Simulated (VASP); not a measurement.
# Ru4N in VASP: single point with PBEsol

Aim: the single point of Ru4N with PBEsol.

Everything below comes from runs of VASP 6.6.1. Logs are shortened: lines on timing, memory, paths and dates and some standing lists are left out, and cuts for length are marked.

## Step 1: The cell of the first run

The cell holds a slab with vacuum, 5 atoms: a = 2.690 Å, b = 2.690 Å, c = 25.378 Å, α = 90.00°, β = 90.00°, γ = 120.00°.

## Step 2: Single point, PBEsol

Contents of INCAR:

```
SYSTEM = Ru4N
ALGO     = Normal         ! electronic algorithm
DIPOL    = 0.5 0.5 0.497
EDIFF    = 1E-6           ! SCF threshold, eV
ENCUT    = 520            ! plane-wave cutoff, eV
GGA      = PS             ! functional
IDIPOL   = 3            
ISIF     = 2              ! what is computed and relaxed
ISMEAR   = 0              ! smearing method
LASPH    = .True.         ! aspherical terms in the spheres
LCHARG   = .False.        ! write CHGCAR
LDIPOL   = .True.       
LREAL    = .False.        ! projectors in reciprocal space
LWAVE    = .False.        ! write WAVECAR
NBANDS   = 38             ! bands
NELM     = 60             ! most SCF steps
PREC     = Accurate       ! precision mode
SIGMA    = 0.1            ! smearing width, eV
```

Contents of KPOINTS:

```
k-points
0
Gamma
  12 12 1
  0 0 0
```

Contents of POSCAR:

```
Ru4N
1.0
    2.6895239996      0.0000000000      0.0000000000
   -1.3447619998      2.3291961078      0.0000000000
    0.0000000000      0.0000000000     25.3778814278
Ru N
4 1
Direct
    0.6666666666      0.3333333333      0.3349373360
    0.3333333333      0.6666666667      0.4187095170
    0.6666441284      0.3332882568      0.5023131871
    0.3332111253      0.6664222507      0.5903906116
   -0.3334644621     -0.6669289243      0.6375445065
```

Potentials or basis: VASP PAW PBE potentials, release 64 (Ru_pv, N).

On the command line:

```sh
> cat potpaw_PBE.64/Ru_pv/POTCAR potpaw_PBE.64/N/POTCAR > POTCAR
> mpirun -np 1 vasp_std > vasp.out
```

OUTCAR:

```text
SYSTEM = Ru4N
   EDIFF = 1E-6
   ENCUT = 520
   GGA = PS
   ISIF = 2
   ISMEAR = 0
   LASPH = .True.
   LREAL = .False.
   NELM = 60
   PREC = Accurate

 ion  position               nearest neighbor table
   1  0.667  0.333  0.335-   2 2.63   2 2.63   2 2.63
   2  0.333  0.667  0.419-   3 2.63   3 2.63   3 2.63   1 2.63   1 2.63   1 2.63
   3  0.667  0.333  0.502-   2 2.63   2 2.63   2 2.63   4 2.72   4 2.72   4 2.72
   4  0.333  0.666  0.590-   5 1.96   5 1.96   5 1.96   3 2.72   3 2.72   3 2.72
   5  0.667  0.333  0.638-   4 1.96   4 1.96   4 1.96

  LATTYP: Found a hexagonal cell.
 ALAT       =     2.6895239996
 C/A-ratio  =     9.4358263513

  Lattice vectors:

 A1 = (   2.6895239996,   0.0000000000,   0.0000000000)
 A2 = (  -1.3447619998,   2.3291961078,   0.0000000000)
 A3 = (   0.0000000000,   0.0000000000,  25.3778814278)

Analysis of symmetry for initial positions (statically):
=====================================================================
 Subroutine PRICEL returns:
 Original cell was already a primitive cell.

 Routine SETGRP: Setting up the symmetry group for a
 hexagonal supercell.

 Subroutine GETGRP returns: Found  2 space group operations
 (whereof  2 operations were pure point group operations)
 out of a pool of 24 trial point group operations.

The static configuration has the point symmetry C_1h.

Analysis of symmetry for dynamics (positions and initial velocities):
=====================================================================
 Subroutine PRICEL returns:
 Original cell was already a primitive cell.

 Routine SETGRP: Setting up the symmetry group for a
 hexagonal supercell.

 Subroutine GETGRP returns: Found  2 space group operations
 (whereof  2 operations were pure point group operations)
 out of a pool of 24 trial point group operations.

The dynamic configuration has the point symmetry C_1h.

 Subroutine INISYM returns: Found  2 space group operations
 (whereof  2 operations are pure point group operations),
 and found     1 'primitive' translations

----------------------------------------------------------------------------------------

                                     Primitive cell

  volume of cell :     158.9779

  direct lattice vectors                    reciprocal lattice vectors
     2.689524000  0.000000000  0.000000000     0.371813005  0.214666338  0.000000000
    -1.344762000  2.329196108  0.000000000     0.000000000  0.429332677  0.000000000
     0.000000000  0.000000000 25.377881428     0.000000000  0.000000000  0.039404392

  length of vectors
     2.689524000  2.689524000 25.377881428     0.429332677  0.429332677  0.039404392

  position of ions in fractional coordinates (direct lattice)
     0.666666667  0.333333333  0.334937336
     0.333333333  0.666666667  0.418709517
     0.666644128  0.333288257  0.502313187
     0.333211125  0.666422251  0.590390612
     0.666535538  0.333071076  0.637544506

  ion indices of the primitive-cell ions
   primitive index   ion index
                 1           1
                 2           2
                 3           3
                 4           4
                 5           5

----------------------------------------------------------------------------------------

 KPOINTS: k-points

Automatic generation of k-mesh.
 Grid dimensions read from file:
 generate k-points for:   12   12    1

 Generating k-lattice:

  Cartesian coordinates                     Fractional coordinates (reciprocal lattice)
     0.030984417  0.017888862  0.000000000     0.083333333  0.000000000  0.000000000
     0.000000000  0.035777723  0.000000000     0.000000000  0.083333333  0.000000000
     0.000000000  0.000000000  0.039404392     0.000000000  0.000000000  1.000000000

  Length of vectors
     0.035777723  0.035777723  0.039404392

  Shift w.r.t. Gamma in fractional coordinates (k-lattice)
     0.000000000  0.000000000  0.000000000

 Subroutine IBZKPT returns following result:
 ===========================================

 Found     43 irreducible k-points:

 Following reciprocal coordinates:
            Coordinates               Weight
  0.000000  0.000000  0.000000      1.000000
  0.083333  0.000000  0.000000      4.000000
  0.000000  0.083333  0.000000      2.000000
  0.166667  0.000000  0.000000      4.000000
  0.000000  0.166667  0.000000      2.000000
  0.250000  0.000000  0.000000      4.000000
[... 16 lines left out ...]
 -0.083333  0.416667  0.000000      4.000000
 -0.416667  0.333333  0.000000      4.000000
 [... further k-points ...]
   k-points           NKPTS =     43   k-points in BZ     NKDIM =     43   number of bands    NBANDS=     38
   number of dos      NEDOS =    301   number of ions     NIONS =      5
   total plane-waves  NPLWV =  76800
   dimension x,y,z NGX =    20 NGY =   20 NGZ =  192
   dimension x,y,z NGXF=    40 NGYF=   40 NGZF=  384
   ions per type =               4   1
   NGX,Y,Z   is equivalent  to a cutoff of  12.36, 12.36, 12.58 a.u.
   NGXF,Y,Z  is equivalent  to a cutoff of  24.72, 24.72, 25.16 a.u.
 SYSTEM =  Ru4N
   PREC   = accura    normal or accurate (medium, high low for compatibility)
   ISTART =      0    job   : 0-new  1-cont  2-samecut
   ICHARG =      2    charge: 1-file 2-atom 10-const
   ISPIN  =      1    spin polarized calculation?
   LNONCOLLINEAR =      F non collinear calculations
   LSORBIT =      F    spin-orbit coupling
   LASPH  =      T    aspherical Exc in radial PAW
   ENCUT  =  520.0 eV  38.22 Ry    6.18 a.u.   5.00  5.00 47.19*2*pi/ulx,y,z
   NELM   =     60;   NELMIN=  2; NELMDL= -5     # of ELM steps
   EDIFF  = 0.1E-05   stopping-criterion for ELM
   LREAL  =      F    real-space projection
   EDIFFG = 0.1E-04   stopping-criterion for IOM
   NSW    =      0    number of steps for IOM
   IBRION =     -1    ionic relax: 0-MD 1-quasi-New 2-CG
   NFREE  =      0    steps in history (QN), initial steepest desc. (CG)
   ISIF   =      2    stress and relaxation
   ISYM   =      2    0-nonsym 1-usesym 2-fastsym
   POTIM  = 0.5000    time-step for ionic-motion
   TEBEG  =    0.0;   TEEND  =   0.0 temperature during run
   PSTRESS=    0.0 pullay stress
   NELECT =      61.0000    total number of electrons
   NUPDOWN=      -1.0000    fix difference up-down
   EMIN   =  10.00;   EMAX   =-10.00  energy-range for DOS
   EFERMI =   0.00;   METHOD = LEGACY
   ISMEAR =     0;   SIGMA  =   0.10  broadening in eV -4-tet -1-fermi 0-gaus
   EFERMI_NEDOS =   21; number of points for ismear=-14 and -15
   IALGO  =     38    algorithm
   IMIX   =      4    mixing-type and parameters
     AMIX     =   0.40;   BMIX     =  1.00
     AMIX_MAG =   1.60;   BMIX_MAG =  1.00
  volume/ion in A,a.u.               =      31.80       214.57
  Fermi-wavevector in a.u.,A,eV,Ry     =   1.189613  2.248043 19.254692  1.415180
  Thomas-Fermi vector in A             =   2.325717
   LORBIT       =      0    0 simple, 1 ext, 2 COOP (PROOUT), +10 PAW based schemes
   GGA     = PS    functional components
   LHFCALC =     F    Hartree Fock is set to
   AEXX    =    0.0000 exact exchange contribution
   IVDW    =     0    specifies the selected vdW correction
   LEPSILON=     F    determine dielectric tensor
   LRPA    =     F    only Hartree local field effects (RPA)
 non-spin polarized calculation
 Gauss-broadening in eV      SIGMA  =   0.10
  energy-cutoff  :      520.00
  volume of cell :      158.98
 maximum number of plane-waves:      4335
   NGX =  9   NGY =  9   NGZ = 95

 dipolmoment           0.000000      0.000000     -0.009857 electrons x Angstroem

 number of electron      61.0000005 magnetization

 dipolmoment           0.000000      0.000000      0.066774 electrons x Angstroem

 Free energy of the ion-electron system (eV)
  ---------------------------------------------------
  ext. energy  EPLUGINS =         0.00000000
  ---------------------------------------------------
  free energy    TOTEN  =       -46.80338156 eV

  energy without entropy =      -46.77294862  energy(sigma->0) =      -46.78816509

 E-fermi :   0.8054     XC(G=0):  -6.0850

 val. band max:        0.7478817748   @ k =   0.2500   0.1667   0.0000
 cond. band min:       0.8262739038   @ k =  -0.4167   0.3333   0.0000
 fundamental gap:      0.0783921290
 Fermi energy:         0.8054028113

 k-point     1 :       0.0000    0.0000    0.0000
  band No.  band energies     occupation
      1     -43.0781      2.00000
      2     -42.7565      2.00000
      3     -42.6265      2.00000
      4     -42.6265      2.00000
      5     -42.1869      2.00000
      6     -42.0383      2.00000
[... 30 lines left out ...]
     37       1.8630      0.00000
     38       1.8631      0.00000

 k-point     2 :       0.0833    0.0000    0.0000
  band No.  band energies     occupation
      1     -43.0630      2.00000
      2     -42.7504      2.00000
      3     -42.6819      2.00000
      4     -42.6401      2.00000
      5     -42.2123      2.00000
      6     -42.0627      2.00000
[... 30 lines left out ...]
     37       1.9155      0.00000
     38       3.1130      0.00000

 k-point     3 :       0.0000    0.0833    0.0000
  band No.  band energies     occupation
      1     -43.0630      2.00000
      2     -42.7504      2.00000
      3     -42.6819      2.00000
      4     -42.6401      2.00000
      5     -42.2123      2.00000
      6     -42.0627      2.00000
[... 30 lines left out ...]
     37       1.9155      0.00000
     38       3.1130      0.00000

 k-point     4 :       0.1667    0.0000    0.0000
  band No.  band energies     occupation
      1     -43.0225      2.00000
      2     -42.8600      2.00000
      3     -42.7046      2.00000
      4     -42.6771      2.00000
      5     -42.3251      2.00000
      6     -42.0925      2.00000
[... 30 lines left out ...]
     37       2.4345      0.00000
     38       3.9064      0.00000
[... 703 lines left out ...]
      4     -42.7646      2.00000
      5     -42.6680      2.00000
      6     -42.3919      2.00000
[... 30 lines left out ...]
     37       3.9406      0.00000
     38       4.2078      0.00000

 k-point    23 :      -0.0833    0.4167    0.0000
  band No.  band energies     occupation
      1     -43.3607      2.00000
      2     -42.9148      2.00000
      3     -42.8328      2.00000
      4     -42.7646      2.00000
      5     -42.6680      2.00000
      6     -42.3919      2.00000
[... 30 lines left out ...]
     37       3.9407      0.00000
     38       4.2077      0.00000

 k-point    24 :      -0.4167    0.3333    0.0000
  band No.  band energies     occupation
      1     -43.3607      2.00000
      2     -42.9148      2.00000
      3     -42.8328      2.00000
      4     -42.7646      2.00000
      5     -42.6680      2.00000
      6     -42.3919      2.00000
[... 30 lines left out ...]
     37       3.9405      0.00000
     38       4.2079      0.00000

 [... further k-points ...]

------------------------ aborting loop because EDIFF is reached ----------------------------------------

 vacuum level on the upper side and lower side of the slab       (xc-potential included)         0.940        -0.967

  FORCE on cell =-STRESS in cart. coord.  units (eV):
  Direction    XX          YY          ZZ          XY          YZ          ZX
  --------------------------------------------------------------------------------------
  -------------------------------------------------------------------------------------
  Total       -0.7199659     -0.7187601     -1.8762880      0.0000000      0.0038451      0.0000000
  in kB       -7.2558063     -7.2436542    -18.9092041      0.0000000      0.0387506      0.0000000
  external PRESSURE =     -11.1362215 kB  Pullay stress =       0.0000000 kB

 VOLUME and BASIS-vectors are now :
 -----------------------------------------------------------------------------
  energy-cutoff  :      520.00
  volume of cell :      158.98
      direct lattice vectors                 reciprocal lattice vectors
     2.689524000  0.000000000  0.000000000     0.371813005  0.214666338  0.000000000
    -1.344762000  2.329196108  0.000000000     0.000000000  0.429332677  0.000000000
     0.000000000  0.000000000 25.377881428     0.000000000  0.000000000  0.039404392

 POSITION                                       TOTAL-FORCE (eV/Angst)
 -----------------------------------------------------------------------------------
      1.34476      0.77640      8.50000         0.000000      0.000099      0.975093
     -0.00000      1.55280     10.62596        -0.000000     -0.000555     -0.980708
      1.34476      0.77629     12.74764         0.000000     -0.000632      0.008340
     -0.00000      1.55223     14.98286         0.000000      0.000685     -0.045963
      1.34476      0.77579     16.17953         0.000000      0.000403      0.043236
 -----------------------------------------------------------------------------------
    total drift:                                0.000001      0.000026      0.000024

  FREE ENERGIE OF THE ION-ELECTRON SYSTEM (eV)
  ---------------------------------------------------
  free  energy   TOTEN  =       -46.8033815579 eV

  energy  without entropy=      -46.7729486182  energy(sigma->0) =      -46.78816509

 vacuum level on the upper side and lower side of the slab         7.969         6.025
```

Wall time 14 min (1 thread of AMD EPYC 7R13 (Zen 3), shared host); peak memory 0.35 GiB.

Results:

* Free energy: -46.8034 eV
* Largest force: 0.981 eV/Å

Forces on the atoms (eV/Å):
```
Ru   0.000  0.000  0.975
Ru   0.000 -0.001 -0.981
Ru   0.000 -0.001  0.008
Ru   0.000  0.001 -0.046
N    0.000  0.000  0.043
```

Caveat: the PAW data sets were made with another functional, which shifts forces and pressure a little.
